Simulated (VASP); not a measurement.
# Rhodium: the relaxed cell at several levels, part 3 of 3

Aim: relax Rhodium at several levels and hold each cell against experiment. LASPH is on for some levels and off for others; the table marks which. The start is a cell from a database of measured crystal structures.

VASP 6.6.1, plane waves and PAW; the level of theory is named at each step.

Still holding for the runs below: This run has no spin polarisation. Its electron count is odd, so without a moment it is a metal by construction. The k-mesh is coarse for a metal.

So far, final volume (Å³): step 2 (relaxation, level LDA) 13.3; step 5 (relaxation, level r2SCAN) 13.8; step 6 (relaxation, level PBE + D3(BJ), PBE with D3(BJ)) 13.7; step 7 (relaxation, level r2SCAN + rVV10, r2SCAN with rVV10) 13.7; step 8 (relaxation, level PBE + D4, PBE with D4) 13.6.

The database entry behind the starting cell differs from later determinations by our own check (an axis about 0.2 % short against later determinations), so it need not match the best structure at ambient conditions.

### 9. Relaxation with SCAN

This step: SCAN; plane waves and PAW (Rh_pv) (VASP 6.6.1).

SCAN adds the kinetic-energy density; it is numerically more delicate than r2SCAN.

INCAR

```
SYSTEM = Rh
PREC = Accurate
ENCUT = 520
EDIFF = 1E-06
NELM = 100
ISMEAR = -1
SIGMA = 0.05
LREAL = .FALSE.
ALGO = Normal
METAGGA = SCAN
LASPH = .TRUE.
NBANDS = 13
LORBIT = 11
LWAVE = .FALSE.
LCHARG = .FALSE.
KPAR = 2
IBRION = 2
NSW = 60
ISIF = 3
EDIFFG = -0.01
```

POSCAR

```
Rh
1.0
    0.0000000000      1.8978500000      1.8978500000
    1.8978500000      0.0000000000      1.8978500000
    1.8978500000      1.8978500000      0.0000000000
Rh
1
Direct
    0.0000000000      0.0000000000      0.0000000000
```

KPOINTS

```
Automatic mesh
0
Gamma
9 9 9
0 0 0
```

Potentials, in the order of the species: Rh_pv (PBE family, release 64).

Launch:

```console
$ mpirun -np 2 vasp_std
```

Log:

```text
[... set-up lines as in an earlier step ...]
 entering main loop
       N       E                     dE             d eps       ncg     rms          rms(c)
DAV:   1     0.907295637893E+02    0.90730E+02   -0.90790E+03   920   0.125E+03
DAV:   2    -0.370212369865E+02   -0.12775E+03   -0.12203E+03   965   0.362E+02
DAV:   3    -0.385813400382E+02   -0.15601E+01   -0.15573E+01  1110   0.453E+01
DAV:   4    -0.385881352071E+02   -0.67952E-02   -0.67948E-02  1030   0.307E+00
[...]
DAV:  12    -0.337511423630E+02   -0.15219E-04   -0.17855E-06   970   0.131E-02    0.190E-03
DAV:  13    -0.337511357604E+02    0.66026E-05   -0.13787E-07   620   0.442E-03    0.428E-04
DAV:  14    -0.337511362289E+02   -0.46846E-06   -0.10063E-08   510   0.123E-03
   1 F= -.33751136E+02 E0= -.33746553E+02  d E =-.337511E+02
[...]
2 F= -.33743627E+02 E0= -.33739350E+02  d E =0.750927E-02
[...]
3 F= -.33751759E+02 E0= -.33747250E+02  d E =-.622882E-03
[...]
4 F= -.33751717E+02 E0= -.33747226E+02  d E =-.580517E-03
[...]
reached required accuracy - stopping structural energy minimisation
```

Run time: 64 s. Hardware: 2 MPI ranks of AMD EPYC 7R43, shared host; peak memory 0.2 GiB; 2.1 min of CPU time.

Parts of OUTCAR (step 9):

```text
  Total        0.0013665      0.0013665      0.0013665      0.0000000      0.0000000      0.0000000
  in kB        0.1615447      0.1615447      0.1615447      0.0000000      0.0000000      0.0000000
  external PRESSURE =       0.1615447 kB  Pullay stress =       0.0000000 kB

 POSITION                                       TOTAL-FORCE (eV/Angst)
 -----------------------------------------------------------------------------------
      0.00000      1.89232      1.89232         0.000000      0.000000      0.000000
 -----------------------------------------------------------------------------------
    total drift:                               -0.000000     -0.000000     -0.000000

  FREE ENERGIE OF THE ION-ELECTRON SYSTEM (eV)
  ---------------------------------------------------
  free  energy   TOTEN  =       -33.7517167454 eV

  energy  without entropy=      -33.7427350476  energy(sigma->0) =      -33.74722590

[... 2 parts as in an earlier step ...]

[... 2 further parts left out ...]
[key lines of the parts left out:]
E-fermi :  11.8466
```

It ends at 13.55 Å³/atom, -0.9 % from the start, with 0.02 GPa left. The conventional cell has a = 3.785 Å.

### 10. The cells as a table

This step: relaxed cells at several levels; plane waves and PAW (VASP 6.6.1).

No new run; the numbers come from the runs before.

Lengths are those of the conventional cell; cost is the wall time of each run, as given at its step, times its ranks, without the set-up around it; LASPH differs between rows, which moves results and costs too. Results by level, by row:

| level | volume (Å³/atom) | change from the start (%) | a (Å) | cost (core minutes) | LASPH |
| --- | --- | --- | --- | --- | --- |
| LDA | 13.26 | -3 | 3.757 | 0.26 | off |
| PBEsol | 13.5 | -1.2 | 3.78 | 0.24 | off |
| PBE | 14.06 | 2.9 | 3.832 | 0.267 | off |
| r2SCAN | 13.78 | 0.8 | 3.806 | 1.33 | on |
| PBE + D3(BJ) | 13.65 | -0.1 | 3.794 | 0.213 | off |
| r2SCAN + rVV10 | 13.66 | 0 | 3.795 | 1.67 | on |
| PBE + D4 | 13.6 | -0.5 | 3.789 | 0.293 | off |
| SCAN | 13.55 | -0.9 | 3.785 | 2.13 | on |

### 11. What came out

```
volume, LDA            : 13.26 Å³/atom
volume, PBEsol         : 13.50 Å³/atom
volume, PBE            : 14.06 Å³/atom
volume, r2SCAN         : 13.78 Å³/atom
volume, PBE + D3(BJ)   : 13.65 Å³/atom
volume, r2SCAN + rVV10 : 13.66 Å³/atom
volume, PBE + D4       : 13.60 Å³/atom
volume, SCAN           : 13.55 Å³/atom
```

For Rhodium the levels give volumes between 13.26 Å³/atom (LDA) and 14.06 Å³/atom (PBE), a spread of 6.0 %, while the cost of the finished runs spans a factor of 10. Within 1 % of experiment on every length: PBEsol, PBE, r2SCAN, PBE + D3(BJ), r2SCAN + rVV10, PBE + D4 and SCAN. The nearest, r2SCAN, took 6.2 times the core time of PBE + D3(BJ) and lowers the largest miss from 0.23 to 0.08 %. Thermal and zero-point expansion, often some tenths of a per cent in length, bear on this order: with the measured lengths lowered by an assumed 0.4 % the nearest becomes PBE + D4. The costs hold the number of ionic steps as well as the price of the functional. The closing table has room for seven levels; SCAN stands in the table of levels alone. Adding D3(BJ) to PBE changes the volume by -2.9 % (a by -1.0 %). Adding rVV10 to r2SCAN changes the volume by -0.9 % (a by -0.3 %). Adding D4 to PBE changes the volume by -3.3 % (a by -1.1 %). Pairwise corrections of the D and TS kind ignore the screening in a metal, so they may overbind here. Within 0.02 Å all end in space group Fm-3m; the runs can't lower the symmetry of the start. The k-sampling is coarse for a metal, so the Fermi level, pressures and the shape of the cell carry errors. LASPH is on for some levels and off for others, so differences between them are not the functional's alone. Each is a single relaxation on the plane waves of the start cell, so larger changes of volume carry a basis-set error that was not tested here.

Comparison with the measured values:

| quantity | measured | LDA | PBEsol | PBE | r2SCAN | PBE + D3(BJ) | r2SCAN + rVV10 | PBE + D4 |
| --- | --- | --- | --- | --- | --- | --- | --- | --- |
| lattice constant a (Å) | 3.803 | 3.757 (-1.2 %) | 3.780 (-0.6 %) | 3.832 (+0.8 %) | 3.806 (+0.1 %) | 3.794 (-0.2 %) | 3.795 (-0.2 %) | 3.789 (-0.4 %) |

Measured values from arxiv:2108.03692 (2021).

**Verdict.** For the lattice constant a, of the levels listed nearest comes r2SCAN (+0.1 %, good agreement) and farthest LDA (-1.2 %, fair agreement). The grades are ours: good and fair within 0.7 and 1.5 % for the lattice constant a. For lattice constants the calculation has a static lattice, without zero-point motion or thermal expansion.

[Lines on the potential files, build, host, timing and source positions are cut from VASP's logs without a mark.]

[Logs are printed without paths, hosts, clocks, repeated set-up lines and the standing remarks that a program may print on its own settings, such as how far it seeks lower states.]

[Hosts, paths, dates, database ids (printed as entryN), source tags and the programs' standing remarks are cut or masked in the printed files.]

[A measured line is paired with the nearest computed mode of its activity, which favours agreement.]

[In band tables of VASP the shares of atoms and orbitals are scaled to a sum of 1 inside the atoms' spheres.]
